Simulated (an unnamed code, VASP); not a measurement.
# BeS in two plane-wave programs, part 2 of 2

Wanted: the spread between two codes on one cell, functional and k mesh. The cell is taken from a series of runs on this material, whose earlier steps may have relaxed, scaled, displaced or heated it; both programs get it as it stands.

VASP 6.6.1 and the unnamed code.

So far: Starting point; VASP: zone-centre phonons, PBE.

### 3. The unnamed code: zone-centre phonons, PBE

Level of this step: the unnamed code beside VASP: Kohn-Sham DFT, plane waves, PBE (unnamed code).

The unnamed code runs on its default PAW (the set named soft_2) files.

The same cell, functional and mesh now go to the unnamed code, which takes its cutoff from its data sets.

input.yaml reads:

```yaml
crystal:
  lattice:
    - [0.0, 2.4779807414, 2.4779807414]
    - [2.4779807414, 0.0, 2.4779807414]
    - [2.4779807414, 2.4779807414, 0.0]
  atoms:
    - { symbol: Be, position: [0.0, 0.0, 0.0] }
    - { symbol: S, position: [0.25, 0.25, 0.25] }
kpoints:
  mp_grid: { grid: [8, 8, 8] }
hamiltonian:
  xc: pbe
scf:
  occupations: { method: fixed }
output:
  eigenvalues: true
phonons:
  method: dfpt
  dielectric: true
  rigid_motions: translations
  qmesh: [4, 4, 4]
  temperatures: { t_max: 1000, t_step: 50 }
  qpath:
    path:
      - [[0.0, 0.0, 0.0], [-0.5, -0.5, 0.0], [-0.375, -0.375, 0.25]]
      - [[-0.375, 0.0, 0.375], [0.0, 0.0, 0.0], [0.0, 0.0, 0.5], [-0.5, -0.25, 0.25], [-0.5, -0.5, 0.0]]
    npoints: 10
```

Run with:

```sh
> dft run input.yaml --threads 2 --pin off --max-ram 5120MiB --backend cpu --events-out ev --progress --plain --runs-dir out
```

Numbers of over 12 decimals in the logs are rounded to 6 here.

What it wrote:

```text
Warning: phonons: the dynamical matrix that this run interpolates holds no multipole term above the dipole-dipole one, and a site of this crystal is no centre of inversion, so its interpolated transverse optical and acoustic branches and sound speeds can stay off near Gamma, and the density of states and the thermodynamics with them. What a run solves at a wave vector of phonons.qpoints, Gamma apart, where the deck admits one, is free of this, and under fd what a larger phonons.supercell samples
Engine: dft, aarch64-unknown-linux-gnu
Pseudopotentials: kind: paw
Pseudopotential: Be, paw, valence charge 2, recommended cutoff 420 eV (normal), Be.paw
Pseudopotential: S, paw, valence charge 6, recommended cutoff 420 eV (normal), S.paw
Functional definition: PBE
  parameter kappa = 0.804
  parameter beta = 0.066725
  exchange = pbe_x(kappa = kappa, mu = beta*pi^2/3)
  correlation = pbe_c(beta = beta)
Crystal: 2 atoms, lattice volume = 30.432 Å³
Basis set: ecut = 420 eV, 609 PW (Γ), exchange–correlation on 48×48×48 points (8 copies of the dense FFT grid, shifted against one another)
Bands: 8, of which v1, the nominal top of the filled ones, is band 4 counted from 1 (3 counted from 0)
Symmetry: 24 space group operations
k-points: 95 of 512 (irreducible under 4 space group operations, time reversal used)
Non-local potential: Be, projectors of the file, l = 0: 2, l = 1: 2, l = 2: 1
Non-local potential: S, projectors of the file, l = 0: 2, l = 1: 2, l = 2: 2
PAW form: soft (Blöchl's): semilocal exchange-correlation on the pseudo side does not see the compensation charge
PAW one-centre angular grid: Be, 110 points (default); XC on 64 Gauss nodes
PAW one-centre angular grid: S, 110 points (default); XC on 64 Gauss nodes
Initial density: superposition of atomic densities (neutral atoms: chi_scale 0, normalization atom), corrected by the library's trained network
Initial wavefunctions: pseudopotential atomic-orbital guess
Functional: x = pbe(κ = 0.804, μ = 0.219515), c = pbe(β = 0.066725)
SCF iter   1: F=—  HF=-996.946282 eV  |F-HF|=—  |Δ(HF+E_count)|=         —  Δρ=5.31e-4  dr2=5.21e-5  ethr=1.77e-3  ⟨swp⟩=4.7  Hψ=5478  notcnv=0  defer=159
preconditioner: auto → none  [insulator: Δε(μ)=3.245 eV  Ē_g=12.407 eV  n_scr=0 (ndim 8)  ℏωp=19.0 eV  f_vac=0.000  ε∞_Penn≈3.4]
SCF iter   2: F=—  HF=-996.946028 eV  |F-HF|=—  |Δ(HF+E_count)|=   2.55e-4  Δρ=4.42e-4  dr2=5.77e-5  ethr=6.52e-7  ⟨swp⟩=2.1  Hψ=2072  notcnv=0  defer=182
SCF iter   3: F=—  HF=-996.946056 eV  |F-HF|=—  |Δ(HF+E_count)|=   2.82e-5  Δρ=1.46e-4  dr2=2.79e-6  ethr=6.52e-7  ⟨swp⟩=2.0  Hψ=1112  notcnv=0  defer=159
SCF iter   4: F=—  HF=-996.946077 eV  |F-HF|=—  |Δ(HF+E_count)|=   2.08e-5  Δρ=6.53e-5  dr2=9.71e-7  ethr=3.49e-8  ⟨swp⟩=2.4  Hψ=1079  notcnv=0  defer=4
SCF iter   5: F=—  HF=-996.946081 eV  |F-HF|=—  |Δ(HF+E_count)|=   4.57e-6  Δρ=3.60e-5  dr2=5.19e-7  ethr=1.21e-8  ⟨swp⟩=2.5  Hψ=1108  notcnv=0
SCF iter   6: F=—  HF=-996.946081 eV  |F-HF|=—  |Δ(HF+E_count)|=   8.01e-8  Δρ=1.20e-5  dr2=5.91e-8  ethr=6.49e-9  ⟨swp⟩=2.0  Hψ=1060  notcnv=0
SCF iter   7: F=—  HF=-996.946081 eV  |F-HF|=—  |Δ(HF+E_count)|=   1.65e-8  Δρ=2.07e-6  dr2=1.75e-9  ethr=7.39e-10  ⟨swp⟩=2.0  Hψ=1117  notcnv=0
SCF iter   8: F=-996.946081 eV  HF=-996.946081 eV  |F-HF|=6.18e-11  |Δ(HF+E_count)|=  5.40e-10  Δρ=4.59e-7  dr2=8.75e-11  ethr=1.25e-12  ⟨swp⟩=6.5  Hψ=5078  notcnv=0
SCF 1 converged in 8 iterations: F = -996.946081 eV  dr2 = 8.75e-11
  greatest PAW one-centre occupation: 0.847 electrons in one spin orbital (limit 2), on the S atom at site 1 (counted from 0), in its partial waves of l = 0
DFPT response loops at Γ: preconditioner auto → none (the input reference at scf.mixing.eps_inf says where Resta's filter doesn't serve); β = 0.50; Broyden in place of MSR1
── the response to a field inside a basis, on 8×8×8 k-points: an SCF that follows is theirs, and a resumed run solves both again ──
Bands: 5, of which v1, the nominal top of the filled ones, is band 4 counted from 1 (3 counted from 0)
k-points: 60 of 512 (irreducible under 6 space group operations, time reversal used)
Initial density: handed on by an earlier stage of this run
Initial wavefunctions: pseudopotential atomic-orbital guess (no wavefunctions were taken with the density)
Eigensolver: Dense (60 Hₖ)
SCF iter   1: F=—  HF=-996.945767 eV  |F-HF|=—  |Δ(HF+E_count)|=         —  Δρ=5.25e-5  dr2=1.69e-7  ethr=1.00e-1
preconditioner: auto → none  [insulator: Δε(μ)=3.470 eV  Ē_g=10.240 eV  n_scr=0 (ndim 8)  ℏωp=19.0 eV  f_vac=0.000  ε∞_Penn≈4.5]
SCF iter   2: F=-996.945768 eV  HF=-996.945768 eV  |F-HF|=2.40e-7  |Δ(HF+E_count)|=   6.74e-7  Δρ=2.70e-5  dr2=3.66e-8  ethr=2.11e-9
SCF 1 converged in 2 iterations: F = -996.945768 eV  dr2 = 3.66e-8
DFPT response loops at Γ: mixed as the last ones told, above
NSCF: frozen V_eff on 29 k-points
NSCF: frozen V_eff on 576 k-points
DFPT response loops at q = (0, 0, 0.25) (fractional): mixed as the last ones told, above
NSCF: frozen V_eff on 300 k-points
[...]
Internal energy: -996.946081 eV  (E = F + TS)
E sigma→0 (E₀):  -996.946081 eV
Fermi energy:    4.618203 eV
--- Per-component energies (eV) ---
  E_band       = -2.530683
  E_kinetic    = 126.377192
  E_local      = -122.881339  (includes V_loc(G=0)·N_el)
  E_nonlocal   = 32.536631
  E_hartree    = 37.825667
  E_xc         = -116.584128
  E_vxc        = -107.880761  (∫ρ·V_xc dr)
  E_paw        = -659.831439  (= ΣΔE_a)
  E_vpaw       = -6.333673  (= ΣTr[D̂ρ^β])
  E_aug_tail   = 0.000001  (compensation charges beyond the density's cutoff)
  E_ewald      = -294.388667
  E_smearing   = -0.000000  (= −TS)
  E_closure    = 0.000000  (closes the sum)
  Σ components = -996.946081   (vs F -996.946081, Δ=0.00e0)
--- Band table (eV; the first three rows and the last of 95) ---
  k-point 0: bands = ["-8.6549", "4.6182", "4.6182", "4.6182", "9.9693", "10.2887", "10.2887", "10.2887"]
  k-point 1: bands = ["-8.4929", "3.4899", "4.4388", "4.4388", "10.0299", "10.6153", "10.6153", "11.3661"]
  k-point 2: bands = ["-8.0501", "1.5226", "4.0757", "4.0757", "9.9602", "11.1306", "11.1306", "13.4002"]
  k-point 94: bands = ["-6.6909", "0.6073", "1.0789", "1.5702", "11.0212", "12.6926", "12.7982", "13.0841"]
--- Phonons (Γ-DFPT): 2 representative perturbations + reference, on 95 of 512 k-points (Σ response iterations 6) ---
  k mesh reduced under 4 symmetry operations, with k and −k counted as one. Each operation leaves every solved perturbation unchanged. A smaller set is not considered because the run solves the response to a homogeneous field
  ASR residual: 3.096e-4 → 0.000e0 eV/Å²; symmetrization residual: 3.092e-7 eV/Å²
  ASR residual per site (eV/Å²): 6.43e-5 3.10e-4
  Γ frequencies (cm⁻¹): 0.00 0.00 0.00 518.45 518.45 518.45
  ε∞ (high-frequency dielectric tensor):
        5.172921     0.000000    -0.000000
        0.000000     5.172921     0.000000
       -0.000000     0.000000     5.172921
  ε⁰ (static dielectric tensor: ions relaxed, cell fixed):
        7.573939     0.000000    -0.000000
        0.000000     7.573939    -0.000000
       -0.000000    -0.000000     7.573939
  ε⁰ − ε∞ (ionic part):
        2.401017     0.000000    -0.000000
        0.000000     2.401017    -0.000000
       -0.000000    -0.000000     2.401017
  softest optical mode at Γ: 518.45 cm⁻¹; the repairs (sum rule, projections) moved no ω² at Γ by more than (1.64 cm⁻¹)²
  Born effective charges Z* (e; rows j = field, columns β = displacement):
    site 0:
         1.67562    0.00000   -0.00000
         0.00000    1.67562    0.00000
        -0.00000    0.00000    1.67562
    site 1:
        -1.67562   -0.00000    0.00000
        -0.00000   -1.67562   -0.00000
         0.00000   -0.00000   -1.67562
  Z* charge neutrality: 2.545e-4 e pre-enforcement
  solved inside a basis spanned on kpoints, on 8×8×8 k-points, its susceptibility summed on 12×12×12: ε∞ is read to err by 1.3e-2, Z* by 6.6e-3 e (field_mesh: kpoints solves on kpoints); Z* is corrected for what the basis lacks
  optical modes at Γ without the LO–TO term, one row a degenerate level:
      ω (cm⁻¹)  modes    IR ((D/Å)²/amu)
        518.45      3            27.6243
  optical modes at Γ + LO–TO along q̂ = [1.0000, 0.0000, 0.0000]:
      ω (cm⁻¹)  modes    IR ((D/Å)²/amu)
        518.45      2            18.4162
        627.33      1             9.2081
  optical modes at Γ + LO–TO along q̂ = [0.0000, 1.0000, 0.0000]:
      ω (cm⁻¹)  modes    IR ((D/Å)²/amu)
        518.45      2            18.4162
        627.33      1             9.2081
  optical modes at Γ + LO–TO along q̂ = [0.0000, 0.0000, 1.0000]:
      ω (cm⁻¹)  modes    IR ((D/Å)²/amu)
        518.45      2            18.4162
        627.33      1             9.2081
--- Phonons (arbitrary-q DFPT): 8 irreducible q on the 4×4×4 mesh ---
  q = [0.0000, 0.0000, 0.0000] (star 1, of the zone-centre solve; hermiticity 8.89e-8, symmetrization 1.02e-15): -0.00 -0.00 0.00 518.45 518.45 518.45
  q = [0.0000, 0.0000, 0.2500] (star 8, 2 solved perturbations on 288 of 512 k-point pairs; hermiticity 5.69e-8, symmetrization 7.10e-10): 124.31 124.31 239.06 502.73 502.73 604.55
  q = [0.0000, 0.0000, -0.5000] (star 4, 2 solved perturbations on 150 of 512 k-point pairs; hermiticity 3.42e-7, symmetrization 2.71e-7): 167.14 167.14 349.79 493.71 493.71 572.71
  q = [0.0000, 0.2500, 0.2500] (star 6, 4 solved perturbations in 528 linear systems a pass and spin channel, the states on 164 of 512 k-point pairs; hermiticity 3.62e-8, symmetrization 6.44e-9): 170.03 170.03 242.67 482.20 482.20 623.82
  q = [0.0000, 0.2500, -0.5000] (star 24, 4 solved perturbations in 1600 linear systems a pass and spin channel, the states on 512 of 512 k-point pairs; hermiticity 4.14e-8, symmetrization 6.15e-10): 208.43 253.84 321.92 469.28 475.40 573.32
  q = [0.0000, 0.2500, -0.2500] (star 12, 4 solved perturbations in 904 linear systems a pass and spin channel, the states on 288 of 512 k-point pairs; hermiticity 1.73e-7, symmetrization 6.09e-8): 182.46 247.14 295.62 483.95 488.78 560.88
  q = [0.0000, -0.5000, -0.5000] (star 3, 4 solved perturbations in 308 linear systems a pass and spin channel, the states on 95 of 512 k-point pairs; hermiticity 2.26e-8, symmetrization 3.51e-10): 236.14 236.14 349.51 451.35 451.35 620.52
  q = [0.2500, -0.5000, -0.2500] (star 6, 4 solved perturbations in 502 linear systems a pass and spin channel, the states on 164 of 512 k-point pairs; hermiticity 1.00e-6, symmetrization 5.02e-7): 269.38 279.83 310.82 459.68 484.67 538.17
  sum rule: each row above includes the acoustic sum rule's correction from the zone centre's row sums; it moved no ω² by more than (1.62 cm⁻¹)²
  mesh force constants: q→R imaginary residual 9.60e-19; ASR residual 3.096e-4 → 0.000e0 eV/Å²; symmetrization residual 4.441e-15 eV/Å²
  interpolated dispersion: 63 rows × 6 modes
  density of states and harmonic sums: on the 24×24×24 q-mesh, interpolated from the force constants of a 4×4×4 supercell (with the dipole–dipole term)
  largest difference from the sums on the solved wave vectors: F 9.15e-3 eV, S 1.32e-5 and C_V 3.99e-6 eV/K
  zero-point energy: 0.139562 eV/cell   skipped modes (ω ≤ 0): 3   left out of the sums: 3.62e-5 of the cell's modes: C_V's classical limit lies that fraction below 3 k_B per atom; for a crystal, a wire or a layer, F and S can be off by more, and a phonons.interpolated_qmesh denser along its periods is the remedy for the sampling
[key lines of the parts left out:]
SCF converged after 8 iterations
Free energy (F): -996.946081 eV
```

The job ended after 48 s (2 threads of Arm Neoverse V2, shared host).

In the SCF lines HF is the Harris–Foulkes energy and dr2 the Hartree energy of the density residual, in eV; the loop may stop once dr2 is under the threshold and the program's other checks hold. Hψ counts applications of the Hamiltonian.

### 4. Side by side

Known differences besides the potentials themselves: fixed occupations in the unnamed code, narrow Gaussian smearing in VASP; VASP's run holds the zone centre alone; VASP's response is taken on the typed mesh, the unnamed code refines its own for the field response alone; the cutoff is 420 eV in the unnamed code and 600 eV in VASP. Total energies have different zeros and are not compared.

Both answers:

```
                                     quantity  unnamed  VASP  difference
                                        ε∞ xx    5.17   5.21     -0.70 %
                                        ε∞ yy    5.17   5.21     -0.70 %
                                        ε∞ zz    5.17   5.21     -0.70 %
Born charge of Be1 (mean of the diagonal) (e)    1.68   1.69       -0.01
 Born charge of S2 (mean of the diagonal) (e)   -1.68  -1.69       +0.01
                   optical mode 1 to 3 (cm⁻¹)   518.5  518.1     +0.06 %
```

Modes are paired by rising frequency, not by their patterns, so a pair may set unlike modes beside each other; they are those without the splitting of longitudinal modes.

### 5. Outcome

| Quantity | Value |
| --- | --- |
| r.m.s. difference of the optical zone-centre modes, each program's sorted by frequency (zone-centre phonons, PBE) | 0.32 cm⁻¹ |
| difference in ε∞ xx (zone-centre phonons, PBE) | -0.7 % |

In words: The r.m.s. difference of the optical zone-centre modes, each program's sorted by frequency is 0.32 cm⁻¹ (zone-centre phonons, PBE). Among the rows given in per cent, the largest difference of the zone-centre phonons, PBE pair is in ε∞ xx, -0.7 %. How closely two codes agree says nothing of how well the functional describes the real material.

[Lines on the potential files, build, host, timing and source positions are cut from VASP's logs without a mark.]

[Logs are printed without paths, hosts, clocks, repeated set-up lines and the standing remarks that a program may print on its own settings, such as how far it seeks lower states.]

[Hosts, paths, dates, database ids (printed as entryN), source tags and the programs' standing remarks are cut or masked in the printed files.]

[VASP runs that did not converge can be left out without a line of their own.]
